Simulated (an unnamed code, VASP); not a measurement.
# AlAs: VASP beside the unnamed code, part 2 of 2

Wanted: the spread between two codes on one cell, functional and k mesh. The cell is taken from a series of runs on this material, whose earlier steps may have relaxed, scaled, displaced or heated it; both programs get it as it stands.

VASP 6.6.1 and the unnamed code.

So far: Starting point; VASP: zone-centre phonons, LDA.

## Step 3: unnamed code: zone-centre phonons, LDA

Level of this step: the unnamed code beside VASP: Kohn-Sham DFT, plane waves, LDA (unnamed code).

The unnamed code runs on its PAW soft_1 files.

The same cell, functional (in two slightly different forms) and mesh now go to the unnamed code, which takes its cutoff from its data sets.

File input.yaml:

```yaml
crystal:
  lattice:
    - [0.0, 2.8544073878, 2.7018592442]
    - [2.8544073878, 0.0, 2.7018592442]
    - [2.8544073878, 2.8544073878, 0.0]
  atoms:
    - { symbol: Al, position: [0.0, 0.0, 0.0] }
    - { symbol: As, position: [0.75, 0.75, 0.75] }
kpoints:
  mp_grid: { grid: [12, 12, 12] }
hamiltonian:
  xc: lda
  pseudopotentials: { kind: paw, paw: { folder: soft_1 }, xc_functional: pbe }
scf:
  occupations: { method: fixed }
output:
  eigenvalues: true
phonons:
  method: dfpt
  dielectric: true
  rigid_motions: translations
```

Launch:

```
> dft run input.yaml --threads 4 --pin off --max-ram 10240MiB --backend cpu --events-out ev --progress --plain --runs-dir out
```

Numbers of over 12 decimals in the logs are rounded to 6 here.

Log:

```text
Engine: dft, aarch64-unknown-linux-gnu
Pseudopotentials: kind: paw
Pseudopotential: Al, paw, valence charge 3, recommended cutoff 420 eV (normal), soft_1/Al.paw
Pseudopotential: As, paw, valence charge 15, recommended cutoff 420 eV (normal), soft_1/As.paw
Functional definition: SPW92
  exchange = slater_x
  correlation = pw_c
Crystal: 2 atoms, lattice volume = 44.028 Å³
Basis set: ecut = 420 eV, 853 PW (Γ), exchange–correlation on 54×54×54 points (8 copies of the dense FFT grid, shifted against one another)
Bands: 13, of which v1, the nominal top of the filled ones, is band 9 counted from 1 (8 counted from 0)
Symmetry: 8 space group operations
k-points: 868 of 1728 (irreducible under 1 space group operation, time reversal used)
Non-local potential: Al, projectors of the file, l = 0: 2, l = 1: 2, l = 2: 1
Non-local potential: As, projectors of the file, l = 0: 2, l = 1: 2, l = 2: 3, l = 3: 1
PAW form: soft (Blöchl's): semilocal exchange-correlation on the pseudo side does not see the compensation charge
PAW frozen core: Al, regenerated for the run's functional, and the local potential with it (the file was generated under x = pbe(κ = 0.804, μ = 0.219515), c = pbe(β = 0.066725))
PAW frozen core: As, regenerated for the run's functional, and the local potential with it (the file was generated under x = pbe(κ = 0.804, μ = 0.219515), c = pbe(β = 0.066725))
PAW one-centre angular grid: Al, 110 points (default); XC on 64 Gauss nodes
PAW one-centre angular grid: As, 590 points (default); XC on 64 Gauss nodes
Initial density: superposition of atomic densities (chi_scale 0.1, normalization cell, long waves kept (reshape's long-wave potential 0.00 eV rms))
Initial wavefunctions: pseudopotential atomic-orbital guess
Functional: x = slater, c = lda
SCF iter   1: F=—  HF=-5287.750642 eV  |F-HF|=—  |Δ(HF+E_count)|=         —  Δρ=3.85e-2  dr2=7.78e-1  ethr=3.10e-3  ⟨swp⟩=4.6  Hψ=58254  notcnv=0  defer=1532
preconditioner: auto → none  [insulator: Δε(μ)=1.552 eV  Ē_g=10.276 eV  n_scr=14 (ndim 8)  ℏωp=15.8 eV  f_vac=0.000  ε∞_Penn≈3.4]
SCF iter   2: F=—  HF=-5287.509860 eV  |F-HF|=—  |Δ(HF+E_count)|=   2.41e-1  Δρ=1.60e-2  dr2=8.40e-2  ethr=3.10e-3  ⟨swp⟩=2.1  Hψ=20864  notcnv=0  defer=1556
SCF iter   3: F=—  HF=-5287.483796 eV  |F-HF|=—  |Δ(HF+E_count)|=   2.61e-2  Δρ=4.24e-3  dr2=8.13e-3  ethr=4.67e-4  ⟨swp⟩=2.4  Hψ=20481  notcnv=0  defer=1644
SCF iter   4: F=—  HF=-5287.480282 eV  |F-HF|=—  |Δ(HF+E_count)|=   3.51e-3  Δρ=9.35e-4  dr2=2.16e-4  ethr=4.52e-5  ⟨swp⟩=2.0  Hψ=20806  notcnv=0  defer=1736
SCF iter   5: F=—  HF=-5287.480234 eV  |F-HF|=—  |Δ(HF+E_count)|=   4.84e-5  Δρ=1.67e-4  dr2=4.60e-6  ethr=1.20e-6  ⟨swp⟩=3.0  Hψ=16589  notcnv=0  defer=1736
SCF iter   6: F=—  HF=-5287.480234 eV  |F-HF|=—  |Δ(HF+E_count)|=   4.07e-7  Δρ=2.10e-5  dr2=6.90e-8  ethr=2.56e-8  ⟨swp⟩=2.0  Hψ=18831  notcnv=0  defer=1
SCF iter   7: F=—  HF=-5287.480234 eV  |F-HF|=—  |Δ(HF+E_count)|=   8.25e-8  Δρ=7.60e-7  dr2=1.61e-10  ethr=3.83e-10  ⟨swp⟩=2.0  Hψ=16417  notcnv=0
SCF iter   8: F=-5287.480234 eV  HF=-5287.480234 eV  |F-HF|=9.09e-13  |Δ(HF+E_count)|=  7.91e-11  Δρ=1.10e-7  dr2=3.63e-12  ethr=1.00e-12  ⟨swp⟩=7.4  Hψ=66421  notcnv=0
SCF 1 converged in 8 iterations: F = -5287.480234 eV  dr2 = 3.63e-12
  greatest PAW one-centre occupation: 0.999 electrons in one spin orbital (limit 2), on the As atom at site 1 (counted from 0), in its partial waves of l = 2
NSCF: frozen V_eff on 3 k-points
DFPT response loops at Γ: preconditioner auto → none (the input reference at scf.mixing.eps_inf says where Resta's filter doesn't serve); β = 0.50; Broyden in place of MSR1
── the response to a field inside a basis, on 12×12×12 k-points: an SCF that follows is theirs, and a resumed run solves both again ──
Bands: 10, of which v1, the nominal top of the filled ones, is band 9 counted from 1 (8 counted from 0)
k-points: 468 of 1728 (irreducible under 2 space group operations, time reversal used)
Initial density: handed on by an earlier stage of this run
Initial wavefunctions: pseudopotential atomic-orbital guess (no wavefunctions were taken with the density)
Eigensolver: Dense (468 Hₖ)
SCF iter   1: F=—  HF=-5287.479362 eV  |F-HF|=—  |Δ(HF+E_count)|=         —  Δρ=7.54e-5  dr2=8.78e-7  ethr=1.00e-1
preconditioner: auto → none  [insulator: Δε(μ)=1.106 eV  Ē_g=7.751 eV  n_scr=14 (ndim 8)  ℏωp=15.8 eV  f_vac=0.001  ε∞_Penn≈5.2]
SCF iter   2: F=—  HF=-5287.479362 eV  |F-HF|=—  |Δ(HF+E_count)|=   1.54e-7  Δρ=4.18e-5  dr2=3.06e-7  ethr=4.88e-9
SCF iter   3: F=-5287.479362 eV  HF=-5287.479362 eV  |F-HF|=3.30e-8  |Δ(HF+E_count)|=   7.38e-8  Δρ=8.88e-6  dr2=2.55e-8  ethr=1.70e-9
SCF 1 converged in 3 iterations: F = -5287.479362 eV  dr2 = 2.55e-8
DFPT response loops at Γ: mixed as the last ones told, above
WARN: field response: ε∞ stands inside a basis, on 12×12×12 points; the force constants stand on the 12×12×12 k-mesh, whose period is 13.63 times the interband length at k = (0.0000, 0.0000, 0.0000), direct gap 1.897 eV, under 14: take them and everything formed from them as unconverged, and compare with a denser kpoints.mp_grid
SCF converged after 8 iterations
Free energy (F): -5287.480234 eV
Harris-Foulkes:  -5287.480234 eV  (|F-HF|=9.09e-13)
Internal energy: -5287.480234 eV  (E = F + TS)
E sigma→0 (E₀):  -5287.480234 eV
Fermi energy:    6.351124 eV
--- Per-component energies (eV) ---
  E_band       = -272.003042
  E_kinetic    = 122.143758
  E_local      = -2363.327657  (includes V_loc(G=0)·N_el)
  E_nonlocal   = -378.832909
  E_hartree    = 1287.215646
  E_xc         = -108.155371
  E_vxc        = -104.188143  (∫ρ·V_xc dr)
  E_paw        = -2377.625936  (= ΣΔE_a)
  E_vpaw       = -122.229295  (= ΣTr[D̂ρ^β])
  E_aug_tail   = -0.000011  (compensation charges beyond the density's cutoff)
  E_ewald      = -1471.028700
  E_core_change = 2.130946  (= ΣΔE_core)
  E_smearing   = -0.000000  (= −TS)
  E_closure    = -0.000000  (closes the sum)
  Σ components = -5287.480234   (vs F -5287.480234, Δ=0.00e0)
--- Band table (eV; the first three rows and the last of 868) ---
  k-point 0: bands = [... 5 lower, -5.8884, 6.1045, 6.1045, 6.3511, 8.2484, 10.4607, 10.5465, 10.5465]
  k-point 1: bands = [... 5 lower, -5.8176, 5.3749, 6.0137, 6.2127, 8.7866, 10.5254, 10.6810, 10.7295]
  k-point 2: bands = [... 5 lower, -5.6115, 4.0391, 5.7931, 6.0434, 9.0168, 10.9102, 10.9380, 11.4690]
  k-point 867: bands = [... 5 lower, -4.4141, 0.4751, 5.1301, 5.5601, 8.2538, 10.6367, 11.1712, 13.8738]
--- Phonons (Γ-DFPT): 4 representative perturbations + reference, on 868 of 1728 k-points (Σ response iterations 12) ---
  k mesh reduced under 1 symmetry operation, with k and −k counted as one. Each operation leaves every solved perturbation unchanged. A smaller set is not considered because the run solves the response to a homogeneous field
  ASR residual: 5.233e-5 → 0.000e0 eV/Å²; symmetrization residual: 7.283e-7 eV/Å²
  ASR residual per site (eV/Å²): 2.15e-5 5.23e-5
  Γ frequencies (cm⁻¹): 0.00 0.00 0.00 357.25 364.56 364.56
  ε∞ (high-frequency dielectric tensor):
        9.549448    -0.000000    -0.000000
       -0.000000     9.549448    -0.000000
       -0.000000    -0.000000     9.250598
  ε⁰ (static dielectric tensor: ions relaxed, cell fixed):
       11.655221    -0.000000    -0.000000
       -0.000000    11.655221    -0.000000
       -0.000000    -0.000000    11.001557
  ε⁰ − ε∞ (ionic part):
        2.105773    -0.000000    -0.000000
       -0.000000     2.105773    -0.000000
       -0.000000    -0.000000     1.750960
  softest optical mode at Γ: 357.25 cm⁻¹; the repairs (sum rule, projections) moved no ω² at Γ by more than (0.51 cm⁻¹)²
  Born effective charges Z* (e; rows j = field, columns β = displacement):
    site 0:
         2.22878    0.00000   -0.00000
        -0.00000    2.22878   -0.00000
        -0.00000    0.00000    1.99164
    site 1:
        -2.22878   -0.00000    0.00000
         0.00000   -2.22878    0.00000
         0.00000   -0.00000   -1.99164
  Z* charge neutrality: 1.747e-4 e pre-enforcement
  solved inside a basis spanned on kpoints, on 12×12×12 k-points, its susceptibility summed on 16×16×16: ε∞ is read to err by 2.7e-2, Z* by 1.6e-2 e (field_mesh: kpoints solves on kpoints); Z* is corrected for what the basis lacks
  optical modes at Γ without the LO–TO term, one row a degenerate level:
      ω (cm⁻¹)  modes    IR ((D/Å)²/amu)
        357.25      1             4.6131
        364.56      2            11.5542
  optical modes at Γ + LO–TO along q̂ = [1.0000, 0.0000, 0.0000]:
      ω (cm⁻¹)  modes    IR ((D/Å)²/amu)
        357.25      1             4.6131
        364.56      1             5.7771
        402.75      1             5.7771
  optical modes at Γ + LO–TO along q̂ = [0.0000, 1.0000, 0.0000]:
      ω (cm⁻¹)  modes    IR ((D/Å)²/amu)
        357.25      1             4.6131
        364.56      1             5.7771
        402.75      1             5.7771
  optical modes at Γ + LO–TO along q̂ = [0.0000, 0.0000, 1.0000]:
      ω (cm⁻¹)  modes    IR ((D/Å)²/amu)
        364.56      2            11.5542
        389.60      1             4.6131
```

Wall time 1.7 min (4 threads of Arm Neoverse V2, shared host); peak memory 1.9 GiB.

## Step 4: Comparison

Known differences besides the potentials themselves: the two LDA forms differ slightly; fixed occupations in the unnamed code, narrow Gaussian smearing in VASP; VASP's response is taken on the typed mesh, the unnamed code refines its own for the field response alone; the data sets hold 18 valence electrons in the unnamed code (on its PAW soft_1 files) and 8 in VASP; the cutoff is 420 eV in the unnamed code and 500 eV in VASP; VASP's log shows a relativistic correction to its local exchange, the unnamed code's none. Total energies have different zeros and are not compared.

The two programs side by side:

| quantity | unnamed code | VASP | difference |
| --- | --- | --- | --- |
| ε∞ xx | 9.55 | 9.59 | -0.47 % |
| ε∞ yy | 9.55 | 9.59 | -0.47 % |
| ε∞ zz | 9.25 | 9.31 | -0.60 % |
| Born charge of Al1 (mean of the diagonal) (e) | 2.15 | 2.13 | +0.02 |
| Born charge of As2 (mean of the diagonal) (e) | -2.15 | -2.13 | -0.02 |
| optical mode 1 (cm⁻¹) | 357.2 | 359.6 | -0.66 % |
| optical mode 2 to 3 (cm⁻¹) | 364.6 | 367.3 | -0.73 % |

Modes are paired by rising frequency, not by their patterns, so a pair may set unlike modes beside each other; they are those without the splitting of longitudinal modes.

## Step 5: What came out

* r.m.s. difference of the optical zone-centre modes, each program's sorted by frequency (zone-centre phonons, LDA): 2.6 cm⁻¹
* difference in optical mode 2 to 3 (zone-centre phonons, LDA): -0.7 %

**Reading.** The r.m.s. difference of the optical zone-centre modes, each program's sorted by frequency is 2.6 cm⁻¹ (zone-centre phonons, LDA). The data sets hold unlike numbers of valence electrons (18 in the unnamed code and 8 in VASP), so part of the differences may come from the potentials. Among the rows given in per cent, the largest difference of the zone-centre phonons, LDA pair is in optical mode 2 to 3, -0.7 %. Such differences can come from data sets, numerical settings and the points named under the comparisons, not from the functional's error against experiment.

[Lines on the potential files, build, host, timing and source positions are cut from VASP's logs without a mark.]

[Logs are printed without paths, hosts, clocks, repeated set-up lines and the standing remarks that a program may print on its own settings, such as how far it seeks lower states.]

[Hosts, paths, dates, database ids (printed as entryN), source tags and the programs' standing remarks are cut or masked in the printed files.]

[VASP runs that did not converge can be left out without a line of their own.]
